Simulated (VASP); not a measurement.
# YRh2 (Fd-3m) in VASP: single point with PBEsol

Aim: the single point of YRh2 with PBEsol.

Everything below comes from runs of VASP 6.6.1. Logs are shortened: lines on timing, memory, paths and dates and some standing lists are left out, and cuts for length are marked.

## (1) The cell of the first run

It takes space group Fd-3m (No. 227, cubic). The conventional cell has a = 7.498 Å, b = 7.498 Å, c = 7.498 Å, α = 90.00°, β = 90.00°, γ = 90.00°. Within 4.1 Å of Y (site symmetry -43m) lie 12 Rh at 3.11 Å and 4 Y at 3.25 Å. Within 3.5 Å of Rh (site symmetry -3m) lie 6 Rh at 2.65 Å and 6 Y at 3.11 Å.

## (2) Single point, PBEsol

Input file INCAR:

```
ALGO = Normal
EDIFF = 1E-6
ENCUT = 500
GGA = PS
GGA_COMPAT = F
ISIF = 2
ISMEAR = 1
LASPH = T
LCHARG = T
LELF = T
LREAL = F
LVHAR = T
LWAVE = F
NBANDS = 50
NELM = 120
PREC = Accurate
SIGMA = 0.15
```

Input file KPOINTS:

```
k-points
0
Gamma
  6 6 6
```

Input file POSCAR:

```
YRh2
1.0
    0.0000000000      3.7490000000      3.7490000000
    3.7490000000      0.0000000000      3.7490000000
    3.7490000000      3.7490000000      0.0000000000
Y Rh
2 4
Direct
    0.5000000000      0.5000000000      0.5000000000
    0.7500000000      0.7500000000      0.7500000000
    0.1250000000      0.1250000000      0.1250000000
    0.6250000000      0.1250000000      0.1250000000
    0.1250000000      0.6250000000      0.1250000000
    0.1250000000      0.1250000000      0.6250000000
```

Potentials or basis: VASP PAW PBE potentials, release 64 (Y_sv, Rh_pv).

The run is started by

```console
$ cat potpaw_PBE.64/Y_sv/POTCAR potpaw_PBE.64/Rh_pv/POTCAR > POTCAR
$ mpirun -np 1 vasp_std > vasp.out
```

OUTCAR:

```text
EDIFF = 1E-6
   ENCUT = 500
   GGA = PS
   ISIF = 2
   ISMEAR = 1
   LASPH = T
   LREAL = F
   NELM = 120
   PREC = Accurate

 ion  position               nearest neighbor table
   1  0.500  0.500  0.500-   3 3.11   5 3.11   6 3.11   3 3.11   4 3.11   6 3.11   3 3.11   4 3.11
                             5 3.11   4 3.11   5 3.11   6 3.11   2 3.25   2 3.25   2 3.25   2 3.25
   2  0.750  0.750  0.750-   4 3.11   5 3.11   6 3.11   3 3.11   4 3.11   5 3.11   3 3.11   4 3.11
                             6 3.11   3 3.11   5 3.11   6 3.11   1 3.25   1 3.25   1 3.25   1 3.25
   3  0.125  0.125  0.125-   4 2.65   5 2.65   6 2.65   6 2.65   5 2.65   4 2.65   1 3.11   2 3.11
                             1 3.11   2 3.11   1 3.11   2 3.11
   4  0.625  0.125  0.125-   3 2.65   6 2.65   5 2.65   3 2.65   5 2.65   6 2.65   2 3.11   1 3.11
                             1 3.11   2 3.11   2 3.11   1 3.11
   5  0.125  0.625  0.125-   3 2.65   6 2.65   3 2.65   4 2.65   6 2.65   4 2.65   2 3.11   1 3.11
                             2 3.11   2 3.11   1 3.11   1 3.11
   6  0.125  0.125  0.625-   3 2.65   3 2.65   4 2.65   5 2.65   5 2.65   4 2.65   1 3.11   2 3.11
                             1 3.11   2 3.11   1 3.11   2 3.11

  LATTYP: Found a face centered cubic cell.
 ALAT       =     7.4980000000

  Lattice vectors:

 A1 = (   0.0000000000,   3.7490000000,   3.7490000000)
 A2 = (   3.7490000000,   0.0000000000,   3.7490000000)
 A3 = (   3.7490000000,   3.7490000000,   0.0000000000)

Analysis of symmetry for initial positions (statically):
=====================================================================
 Subroutine PRICEL returns:
 Original cell was already a primitive cell.

 Routine SETGRP: Setting up the symmetry group for a
 face centered cubic supercell.

 Subroutine GETGRP returns: Found 48 space group operations
 (whereof 24 operations were pure point group operations)
 out of a pool of 48 trial point group operations.

The static configuration has the point symmetry T_d .
 The point group associated with its full space group is O_h .

Analysis of symmetry for dynamics (positions and initial velocities):
=====================================================================
 Subroutine PRICEL returns:
 Original cell was already a primitive cell.

 Routine SETGRP: Setting up the symmetry group for a
 face centered cubic supercell.

 Subroutine GETGRP returns: Found 48 space group operations
 (whereof 24 operations were pure point group operations)
 out of a pool of 48 trial point group operations.

The dynamic configuration has the point symmetry T_d .
 The point group associated with its full space group is O_h .

 Subroutine INISYM returns: Found 48 space group operations
 (whereof 24 operations are pure point group operations),
 and found     1 'primitive' translations

----------------------------------------------------------------------------------------

                                     Primitive cell

  volume of cell :     105.3844

  direct lattice vectors                    reciprocal lattice vectors
     0.000000000  3.749000000  3.749000000    -0.133368898  0.133368898  0.133368898
     3.749000000  0.000000000  3.749000000     0.133368898 -0.133368898  0.133368898
     3.749000000  3.749000000  0.000000000     0.133368898  0.133368898 -0.133368898

  length of vectors
     5.301886645  5.301886645  5.301886645     0.231001708  0.231001708  0.231001708

  position of ions in fractional coordinates (direct lattice)
     0.500000000  0.500000000  0.500000000
     0.750000000  0.750000000  0.750000000
     0.125000000  0.125000000  0.125000000
     0.625000000  0.125000000  0.125000000
     0.125000000  0.625000000  0.125000000
     0.125000000  0.125000000  0.625000000

  ion indices of the primitive-cell ions
   primitive index   ion index
                 1           1
                 2           2
                 3           3
                 4           4
                 5           5
                 6           6

----------------------------------------------------------------------------------------

 KPOINTS: k-points

Automatic generation of k-mesh.
 Grid dimensions read from file:
 generate k-points for:    6    6    6

 Generating k-lattice:

  Cartesian coordinates                     Fractional coordinates (reciprocal lattice)
    -0.022228150  0.022228150  0.022228150     0.166666667  0.000000000  0.000000000
     0.022228150 -0.022228150  0.022228150     0.000000000  0.166666667  0.000000000
     0.022228150  0.022228150 -0.022228150     0.000000000  0.000000000  0.166666667

  Length of vectors
     0.038500285  0.038500285  0.038500285

  Shift w.r.t. Gamma in fractional coordinates (k-lattice)
     0.000000000  0.000000000  0.000000000

 Subroutine IBZKPT returns following result:
 ===========================================

 Found     16 irreducible k-points:

 Following reciprocal coordinates:
            Coordinates               Weight
  0.000000  0.000000  0.000000      1.000000
  0.166667  0.000000  0.000000      8.000000
  0.333333  0.000000  0.000000      8.000000
  0.500000  0.000000  0.000000      4.000000
  0.166667  0.166667  0.000000      6.000000
  0.333333  0.166667  0.000000     24.000000
[... 8 lines left out ...]
 -0.333333  0.333333  0.166667     24.000000
 -0.333333  0.500000  0.166667     12.000000
   k-points           NKPTS =     16   k-points in BZ     NKDIM =     16   number of bands    NBANDS=     50
   number of dos      NEDOS =    301   number of ions     NIONS =      6
   total plane-waves  NPLWV =  64000
   dimension x,y,z NGX =    40 NGY =   40 NGZ =   40
   dimension x,y,z NGXF=    80 NGYF=   80 NGZF=   80
   ions per type =               2   4
   NGX,Y,Z   is equivalent  to a cutoff of  12.54, 12.54, 12.54 a.u.
   NGXF,Y,Z  is equivalent  to a cutoff of  25.08, 25.08, 25.08 a.u.
 SYSTEM =  unknown system
   PREC   = accura    normal or accurate (medium, high low for compatibility)
   ISTART =      0    job   : 0-new  1-cont  2-samecut
   ICHARG =      2    charge: 1-file 2-atom 10-const
   ISPIN  =      1    spin polarized calculation?
   LNONCOLLINEAR =      F non collinear calculations
   LSORBIT =      F    spin-orbit coupling
   LASPH  =      T    aspherical Exc in radial PAW
   ENCUT  =  500.0 eV  36.75 Ry    6.06 a.u.   9.67  9.67  9.67*2*pi/ulx,y,z
   NELM   =    120;   NELMIN=  2; NELMDL= -5     # of ELM steps
   EDIFF  = 0.1E-05   stopping-criterion for ELM
   LREAL  =      F    real-space projection
   EDIFFG = 0.1E-04   stopping-criterion for IOM
   NSW    =      0    number of steps for IOM
   IBRION =     -1    ionic relax: 0-MD 1-quasi-New 2-CG
   NFREE  =      0    steps in history (QN), initial steepest desc. (CG)
   ISIF   =      2    stress and relaxation
   ISYM   =      2    0-nonsym 1-usesym 2-fastsym
   POTIM  = 0.5000    time-step for ionic-motion
   TEBEG  =    0.0;   TEEND  =   0.0 temperature during run
   PSTRESS=    0.0 pullay stress
   NELECT =      82.0000    total number of electrons
   NUPDOWN=      -1.0000    fix difference up-down
   EMIN   =  10.00;   EMAX   =-10.00  energy-range for DOS
   EFERMI =   0.00;   METHOD = LEGACY
   ISMEAR =     1;   SIGMA  =   0.15  broadening in eV -4-tet -1-fermi 0-gaus
   EFERMI_NEDOS =   21; number of points for ismear=-14 and -15
   IALGO  =     38    algorithm
   IMIX   =      4    mixing-type and parameters
     AMIX     =   0.40;   BMIX     =  1.00
     AMIX_MAG =   1.60;   BMIX_MAG =  1.00
  volume/ion in A,a.u.               =      17.56       118.53
  Fermi-wavevector in a.u.,A,eV,Ry     =   1.505754  2.845462 30.848420  2.267295
  Thomas-Fermi vector in A             =   2.616561
   LORBIT       =      0    0 simple, 1 ext, 2 COOP (PROOUT), +10 PAW based schemes
   GGA     = PS    functional components
   LHFCALC =     F    Hartree Fock is set to
   AEXX    =    0.0000 exact exchange contribution
   IVDW    =     0    specifies the selected vdW correction
   LEPSILON=     F    determine dielectric tensor
   LRPA    =     F    only Hartree local field effects (RPA)
 non-spin polarized calculation
 Methfessel and Paxton  Order N= 1 SIGMA  =   0.15
  energy-cutoff  :      500.00
  volume of cell :      105.38
 maximum number of plane-waves:      2698
 NGX is ok and might be reduce to    40
   NGX = 19   NGY = 19   NGZ = 19

 number of electron      82.0000003 magnetization

 Free energy of the ion-electron system (eV)
  ---------------------------------------------------
  ext. energy  EPLUGINS =         0.00000000
  ---------------------------------------------------
  free energy    TOTEN  =       -50.55711795 eV

  energy without entropy =      -50.55705101  energy(sigma->0) =      -50.55709564

 E-fermi :   8.0285     XC(G=0): -12.5164

 val. band max:        8.0104783750   @ k =   0.1667   0.1667   0.0000
 cond. band min:       8.0902110667   @ k =   0.1667   0.0000   0.0000
 fundamental gap:      0.0797326917
 Fermi energy:         8.0284964501

 k-point     1 :       0.0000    0.0000    0.0000
  band No.  band energies     occupation
      1     -38.6139      2.00000
      2     -38.2145      2.00000
      3     -38.2145      2.00000
      4     -38.2145      2.00000
      5     -38.0767      2.00000
      6     -38.0767      2.00000
[... 42 lines left out ...]
     49      10.4991     -0.00000
     50      10.4991     -0.00000

 k-point     2 :       0.1667    0.0000    0.0000
  band No.  band energies     occupation
      1     -38.5844      2.00000
      2     -38.2088      2.00000
      3     -38.2015      2.00000
      4     -38.2015      2.00000
      5     -38.0693      2.00000
      6     -38.0693      2.00000
[... 42 lines left out ...]
     49      10.3889     -0.00000
     50      11.5305      0.00000

 k-point     3 :       0.3333    0.0000    0.0000
  band No.  band energies     occupation
      1     -38.5183      2.00000
      2     -38.1848      2.00000
      3     -38.1762      2.00000
      4     -38.1762      2.00000
      5     -38.0395      2.00000
      6     -38.0395      2.00000
[... 678 lines left out ...]
     49      11.3303      0.00000
     50      11.8008      0.00000

 k-point    16 :      -0.3333    0.5000    0.1667
  band No.  band energies     occupation
      1     -38.3324      2.00000
      2     -38.3324      2.00000
      3     -38.0930      2.00000
      4     -38.0930      2.00000
      5     -38.0217      2.00000
      6     -38.0217      2.00000
[... 42 lines left out ...]
     49      11.7506      0.00000
     50      11.7506      0.00000

------------------------ aborting loop because EDIFF is reached ----------------------------------------

  FORCE on cell =-STRESS in cart. coord.  units (eV):
  Direction    XX          YY          ZZ          XY          YZ          ZX
  --------------------------------------------------------------------------------------
  -------------------------------------------------------------------------------------
  Total       -2.4341168     -2.4341168     -2.4341168      0.0000000     -0.0000000      0.0000000
  in kB      -37.0063015    -37.0063015    -37.0063015      0.0000000     -0.0000000      0.0000000
  external PRESSURE =     -37.0063015 kB  Pullay stress =       0.0000000 kB

 VOLUME and BASIS-vectors are now :
 -----------------------------------------------------------------------------
  energy-cutoff  :      500.00
  volume of cell :      105.38
      direct lattice vectors                 reciprocal lattice vectors
     0.000000000  3.749000000  3.749000000    -0.133368898  0.133368898  0.133368898
     3.749000000  0.000000000  3.749000000     0.133368898 -0.133368898  0.133368898
     3.749000000  3.749000000  0.000000000     0.133368898  0.133368898 -0.133368898

 POSITION                                       TOTAL-FORCE (eV/Angst)
 -----------------------------------------------------------------------------------
      3.74900      3.74900      3.74900         0.000000      0.000000      0.000000
      5.62350      5.62350      5.62350        -0.000000     -0.000000     -0.000000
      0.93725      0.93725      0.93725        -0.000000      0.000000      0.000000
      0.93725      2.81175      2.81175        -0.000000      0.000000      0.000000
      2.81175      0.93725      2.81175        -0.000000      0.000000     -0.000000
      2.81175      2.81175      0.93725        -0.000000      0.000000     -0.000000
 -----------------------------------------------------------------------------------
    total drift:                                0.000000     -0.000000      0.000000

  FREE ENERGIE OF THE ION-ELECTRON SYSTEM (eV)
  ---------------------------------------------------
  free  energy   TOTEN  =       -50.5571179532 eV

  energy  without entropy=      -50.5570510069  energy(sigma->0) =      -50.55709564
```

It took 45 s on 1 thread of Intel Xeon 6975P-C (Granite Rapids), shared host; peak memory 0.28 GiB.

What came out:

- Free energy: -50.5571 eV
- Pressure: -3.7 GPa
- Band gap on the k mesh: zero (bands 41 and 42 overlap by 1.04 eV)

Levels at points of the mesh, in eV from the Fermi level:
```tsv
k point	band 38	band 39	band 40	band 41	band 42	band 43	band 44	band 45
(0.00, 0.00, 0.00)	-0.71	-0.48	-0.48	0.43	0.43	0.43	1.42	1.42
(0.50, 0.00, 0.00)	-0.83	-0.83	-0.43	-0.43	1.16	1.16	1.42	1.67
(0.50, 0.50, 0.00)	-1.87	-0.67	-0.67	-0.61	-0.61	0.58	0.58	2.24
```

Caveat: the cell stands under tension; the PAW data sets were made with another functional, which shifts forces and pressure a little.
